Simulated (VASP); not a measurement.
# LaP (Fm-3m) in VASP: further runs

The runs below take LaP through single point, with LDA, BLYP, PBEsol.

All numbers are computed with VASP 6.6.1; they aren't measurements. Logs are shortened: lines on timing, memory, paths and dates and some standing lists are left out, and cuts for length are marked.

## (1) The cell of the first run

Symmetry: Fm-3m, No. 225, cubic system. Conventional cell: a = 6.025 Å, b = 6.025 Å, c = 6.025 Å, α = 90.00°, β = 90.00°, γ = 90.00°. Within 4.0 Å of La (site symmetry m-3m) lie 6 P at 3.01 Å. Within 4.0 Å of P (site symmetry m-3m) lie 6 La at 3.01 Å.

## (2) Single point, LDA

INCAR reads:

```
PREC = Accurate
ENCUT = 520
EDIFF = 1E-6
ISMEAR = 1
SIGMA = 0.1
LREAL = F
LASPH = T
NELM = 80
ALGO = Normal
ISIF = 2
LWAVE = F
LCHARG = F
GGA = CA
NBANDS = 15
```

KPOINTS reads:

```
regular mesh
0
Gamma
  6 6 6
```

POSCAR reads:

```
LaP
1.0
    0.0000000000      3.0125000000      3.0125000000
    3.0125000000      0.0000000000      3.0125000000
    3.0125000000      3.0125000000      0.0000000000
La P
1 1
Direct
    0.0000000000      0.0000000000      0.0000000000
    0.5000000000      0.5000000000      0.5000000000
```

Potentials or basis: VASP PAW LDA potentials, release 64 (La, P).

The run is started by

```sh
cat potpaw_LDA.64/La/POTCAR potpaw_LDA.64/P/POTCAR > POTCAR
mpirun -np 1 vasp_std > vasp.out
```

OUTCAR:

```text
PREC = Accurate
   ENCUT = 520
   EDIFF = 1E-6
   ISMEAR = 1
   LREAL = F
   LASPH = T
   NELM = 80
   ISIF = 2
   GGA = CA

 ion  position               nearest neighbor table
   1  0.000  0.000  0.000-   2 3.01   2 3.01   2 3.01   2 3.01   2 3.01   2 3.01
   2  0.500  0.500  0.500-   1 3.01   1 3.01   1 3.01   1 3.01   1 3.01   1 3.01

  LATTYP: Found a face centered cubic cell.
 ALAT       =     6.0250000000

  Lattice vectors:

 A1 = (   0.0000000000,   3.0125000000,   3.0125000000)
 A2 = (   3.0125000000,   0.0000000000,   3.0125000000)
 A3 = (   3.0125000000,   3.0125000000,   0.0000000000)

Analysis of symmetry for initial positions (statically):
=====================================================================
 Subroutine PRICEL returns:
 Original cell was already a primitive cell.

 Routine SETGRP: Setting up the symmetry group for a
 face centered cubic supercell.

 Subroutine GETGRP returns: Found 48 space group operations
 (whereof 48 operations were pure point group operations)
 out of a pool of 48 trial point group operations.

The static configuration has the point symmetry O_h .

Analysis of symmetry for dynamics (positions and initial velocities):
=====================================================================
 Subroutine PRICEL returns:
 Original cell was already a primitive cell.

 Routine SETGRP: Setting up the symmetry group for a
 face centered cubic supercell.

 Subroutine GETGRP returns: Found 48 space group operations
 (whereof 48 operations were pure point group operations)
 out of a pool of 48 trial point group operations.

The dynamic configuration has the point symmetry O_h .

 Subroutine INISYM returns: Found 48 space group operations
 (whereof 48 operations are pure point group operations),
 and found     1 'primitive' translations

----------------------------------------------------------------------------------------

                                     Primitive cell

  volume of cell :      54.6778

  direct lattice vectors                    reciprocal lattice vectors
     0.000000000  3.012500000  3.012500000    -0.165975104  0.165975104  0.165975104
     3.012500000  0.000000000  3.012500000     0.165975104 -0.165975104  0.165975104
     3.012500000  3.012500000  0.000000000     0.165975104  0.165975104 -0.165975104

  length of vectors
     4.260318357  4.260318357  4.260318357     0.287477312  0.287477312  0.287477312

  position of ions in fractional coordinates (direct lattice)
     0.000000000  0.000000000  0.000000000
     0.500000000  0.500000000  0.500000000

  ion indices of the primitive-cell ions
   primitive index   ion index
                 1           1
                 2           2

----------------------------------------------------------------------------------------

 KPOINTS: regular mesh

Automatic generation of k-mesh.
 Grid dimensions read from file:
 generate k-points for:    6    6    6

 Generating k-lattice:

  Cartesian coordinates                     Fractional coordinates (reciprocal lattice)
    -0.027662517  0.027662517  0.027662517     0.166666667  0.000000000  0.000000000
     0.027662517 -0.027662517  0.027662517     0.000000000  0.166666667  0.000000000
     0.027662517  0.027662517 -0.027662517     0.000000000  0.000000000  0.166666667

  Length of vectors
     0.047912885  0.047912885  0.047912885

  Shift w.r.t. Gamma in fractional coordinates (k-lattice)
     0.000000000  0.000000000  0.000000000

 Subroutine IBZKPT returns following result:
 ===========================================

 Found     16 irreducible k-points:

 Following reciprocal coordinates:
            Coordinates               Weight
  0.000000  0.000000  0.000000      1.000000
  0.166667  0.000000  0.000000      8.000000
  0.333333  0.000000  0.000000      8.000000
  0.500000  0.000000  0.000000      4.000000
  0.166667  0.166667  0.000000      6.000000
  0.333333  0.166667  0.000000     24.000000
[... 8 lines left out ...]
 -0.333333  0.333333  0.166667     24.000000
 -0.333333  0.500000  0.166667     12.000000
   k-points           NKPTS =     16   k-points in BZ     NKDIM =     16   number of bands    NBANDS=     15
   number of dos      NEDOS =    301   number of ions     NIONS =      2
   total plane-waves  NPLWV =  32768
   dimension x,y,z NGX =    32 NGY =   32 NGZ =   32
   dimension x,y,z NGXF=    64 NGYF=   64 NGZF=   64
   ions per type =               1   1
   NGX,Y,Z   is equivalent  to a cutoff of  12.49, 12.49, 12.49 a.u.
   NGXF,Y,Z  is equivalent  to a cutoff of  24.97, 24.97, 24.97 a.u.
 SYSTEM =  unknown system
   PREC   = accura    normal or accurate (medium, high low for compatibility)
   ISTART =      0    job   : 0-new  1-cont  2-samecut
   ICHARG =      2    charge: 1-file 2-atom 10-const
   ISPIN  =      1    spin polarized calculation?
   LNONCOLLINEAR =      F non collinear calculations
   LSORBIT =      F    spin-orbit coupling
   LASPH  =      T    aspherical Exc in radial PAW
   ENCUT  =  520.0 eV  38.22 Ry    6.18 a.u.   7.92  7.92  7.92*2*pi/ulx,y,z
   NELM   =     80;   NELMIN=  2; NELMDL= -5     # of ELM steps
   EDIFF  = 0.1E-05   stopping-criterion for ELM
   LREAL  =      F    real-space projection
   EDIFFG = 0.1E-04   stopping-criterion for IOM
   NSW    =      0    number of steps for IOM
   IBRION =     -1    ionic relax: 0-MD 1-quasi-New 2-CG
   NFREE  =      0    steps in history (QN), initial steepest desc. (CG)
   ISIF   =      2    stress and relaxation
   ISYM   =      2    0-nonsym 1-usesym 2-fastsym
   POTIM  = 0.5000    time-step for ionic-motion
   TEBEG  =    0.0;   TEEND  =   0.0 temperature during run
   PSTRESS=    0.0 pullay stress
   NELECT =      16.0000    total number of electrons
   NUPDOWN=      -1.0000    fix difference up-down
   EMIN   =  10.00;   EMAX   =-10.00  energy-range for DOS
   EFERMI =   0.00;   METHOD = LEGACY
   ISMEAR =     1;   SIGMA  =   0.10  broadening in eV -4-tet -1-fermi 0-gaus
   EFERMI_NEDOS =   21; number of points for ismear=-14 and -15
   IALGO  =     38    algorithm
   IMIX   =      4    mixing-type and parameters
     AMIX     =   0.40;   BMIX     =  1.00
     AMIX_MAG =   1.60;   BMIX_MAG =  1.00
  volume/ion in A,a.u.               =      27.34       184.49
  Fermi-wavevector in a.u.,A,eV,Ry     =   1.086870  2.053887 16.072390  1.181287
  Thomas-Fermi vector in A             =   2.223017
   LORBIT       =      0    0 simple, 1 ext, 2 COOP (PROOUT), +10 PAW based schemes
   GGA     = CA    functional components
   LHFCALC =     F    Hartree Fock is set to
   AEXX    =    0.0000 exact exchange contribution
   IVDW    =     0    specifies the selected vdW correction
   LEPSILON=     F    determine dielectric tensor
   LRPA    =     F    only Hartree local field effects (RPA)
 non-spin polarized calculation
 Methfessel and Paxton  Order N= 1 SIGMA  =   0.10
  energy-cutoff  :      520.00
  volume of cell :       54.68
 maximum number of plane-waves:      1488
   NGX = 15   NGY = 15   NGZ = 15

 number of electron      15.9999999 magnetization

 Free energy of the ion-electron system (eV)
  ---------------------------------------------------
  ext. energy  EPLUGINS =         0.00000000
  ---------------------------------------------------
  free energy    TOTEN  =       -14.67488841 eV

  energy without entropy =      -14.67622071  energy(sigma->0) =      -14.67533251

 E-fermi :   6.2457     XC(G=0):  -9.9340

 val. band max:        6.1921991179   @ k =   0.5000   0.5000   0.0000
 cond. band min:       6.3893936104   @ k =   0.0000   0.0000   0.0000
 fundamental gap:      0.1971944925
 Fermi energy:         6.2457321510

 k-point     1 :       0.0000    0.0000    0.0000
  band No.  band energies     occupation
      1     -25.3389      2.00000
      2      -8.8984      2.00000
      3      -8.8984      2.00000
      4      -8.8984      2.00000
      5      -2.8284      2.00000
      6       6.3894     -0.06072
      7       6.3894     -0.06072
      8       6.3894     -0.06072
      9       8.0161     -0.00000
     10       8.0161     -0.00000
     11       8.0161     -0.00000
     12       8.7872      0.00000
     13       8.9119      0.00000
     14       8.9119      0.00000
     15       9.3332      0.00000

 k-point     2 :       0.1667    0.0000    0.0000
  band No.  band energies     occupation
      1     -25.3265      2.00000
      2      -9.0940      2.00000
      3      -8.9118      2.00000
      4      -8.9118      2.00000
      5      -2.4687      2.00000
      6       5.3236      2.00000
      7       5.7335      2.00000
      8       5.7335      2.00000
      9       8.0163     -0.00000
     10       8.3459      0.00000
     11       8.3459      0.00000
     12       9.0713      0.00000
     13       9.1098      0.00000
     14       9.1098      0.00000
     15       9.3363      0.00000

 k-point     3 :       0.3333    0.0000    0.0000
  band No.  band energies     occupation
      1     -25.3016      2.00000
      2      -9.4437      2.00000
      3      -8.9383      2.00000
      4      -8.9383      2.00000
      5      -1.7281      2.00000
      6       3.8662      2.00000
      7       4.9323      2.00000
      8       4.9323      2.00000
      9       8.3309      0.00000
     10       8.8098      0.00000
     11       8.8098      0.00000
     12       9.1820      0.00000
     13       9.1820      0.00000
     14       9.2495      0.00000
     15       9.3427      0.00000

 k-point     4 :       0.5000    0.0000    0.0000
  band No.  band energies     occupation
      1     -25.2890      2.00000
      2      -9.6026      2.00000
      3      -8.9514      2.00000
      4      -8.9514      2.00000
      5      -1.3214      2.00000
      6       3.2279      2.00000
      7       4.6340      2.00000
      8       4.6340      2.00000
      9       8.6556      0.00000
     10       8.9218      0.00000
     11       8.9218      0.00000
     12       9.1963      0.00000
     13       9.1963      0.00000
     14       9.2842      0.00000
     15       9.3458      0.00000
[... 163 lines left out ...]
 k-point    14 :       0.5000    0.3333    0.1667
  band No.  band energies     occupation
      1     -25.2855      2.00000
      2      -9.3860      2.00000
      3      -9.1245      2.00000
      4      -9.0139      2.00000
      5      -1.9185      2.00000
      6       4.2108      2.00000
      7       5.0822      2.00000
      8       5.4356      2.00000
      9       7.8057     -0.00000
     10       8.9360      0.00000
     11       9.0166      0.00000
     12       9.0833      0.00000
     13       9.1755      0.00000
     14       9.2543      0.00000
     15       9.3370      0.00000

 k-point    15 :      -0.3333    0.3333    0.1667
  band No.  band energies     occupation
      1     -25.2773      2.00000
      2      -9.3969      2.00000
      3      -9.1854      2.00000
      4      -9.0556      2.00000
      5      -1.8736      2.00000
      6       4.2436      2.00000
      7       5.1464      2.00000
      8       5.1843      2.00000
      9       8.4555      0.00000
     10       8.5380      0.00000
     11       9.0551      0.00000
     12       9.1179      0.00000
     13       9.1846      0.00000
     14       9.2643      0.00000
     15       9.3091      0.00000

 k-point    16 :      -0.3333    0.5000    0.1667
  band No.  band energies     occupation
      1     -25.2734      2.00000
      2      -9.3364      2.00000
      3      -9.1813      2.00000
      4      -9.1440      2.00000
      5      -2.1473      2.00000
      6       4.9672      2.00000
      7       5.3414      2.00000
      8       5.4186      2.00000
      9       7.6581     -0.00000
     10       8.8562      0.00000
     11       9.0977      0.00000
     12       9.1424      0.00000
     13       9.1714      0.00000
     14       9.2566      0.00000
     15       9.3446      0.00000

------------------------ aborting loop because EDIFF is reached ----------------------------------------

  FORCE on cell =-STRESS in cart. coord.  units (eV):
  Direction    XX          YY          ZZ          XY          YZ          ZX
  --------------------------------------------------------------------------------------
  -------------------------------------------------------------------------------------
  Total       -1.0808812     -1.0808812     -1.0808812      0.0000000      0.0000000     -0.0000000
  in kB      -31.6721382    -31.6721382    -31.6721382      0.0000000      0.0000000     -0.0000000
  external PRESSURE =     -31.6721382 kB  Pullay stress =       0.0000000 kB

 VOLUME and BASIS-vectors are now :
 -----------------------------------------------------------------------------
  energy-cutoff  :      520.00
  volume of cell :       54.68
      direct lattice vectors                 reciprocal lattice vectors
     0.000000000  3.012500000  3.012500000    -0.165975104  0.165975104  0.165975104
     3.012500000  0.000000000  3.012500000     0.165975104 -0.165975104  0.165975104
     3.012500000  3.012500000  0.000000000     0.165975104  0.165975104 -0.165975104

 POSITION                                       TOTAL-FORCE (eV/Angst)
 -----------------------------------------------------------------------------------
      0.00000      0.00000      0.00000        -0.000000      0.000000      0.000000
      3.01250      3.01250      3.01250         0.000000     -0.000000     -0.000000
 -----------------------------------------------------------------------------------
    total drift:                                0.000000     -0.000000     -0.000000

  FREE ENERGIE OF THE ION-ELECTRON SYSTEM (eV)
  ---------------------------------------------------
  free  energy   TOTEN  =       -14.6748884100 eV

  energy  without entropy=      -14.6762207060  energy(sigma->0) =      -14.67533251
```

Wall time 15 s (1 thread of Intel Xeon Platinum 8488C (Sapphire Rapids), shared host); peak memory 0.16 GiB.

What came out:

```
Free energy            : -14.6749 eV
Pressure               : -3.2 GPa
Band gap on the k mesh : zero (bands 8 and 9 overlap by 0.20 eV)
```

Levels at points of the mesh, in eV from the Fermi level:
```tsv
k point	band 4	band 5	band 6	band 7	band 8	band 9	band 10	band 11	band 12	band 13
(0.00, 0.00, 0.00)	-15.14	-9.07	0.14	0.14	0.14	1.77	1.77	1.77	2.54	2.67
(0.50, 0.00, 0.00)	-15.20	-7.57	-3.02	-1.61	-1.61	2.41	2.68	2.68	2.95	2.95
(0.50, 0.50, 0.00)	-15.35	-8.69	-0.82	-0.11	-0.05	-0.05	2.81	2.85	2.92	2.92
```

Caveat: spin-orbit coupling is left out, which moves the levels of the heavy elements.

(Part 1 of 2 ends here.)
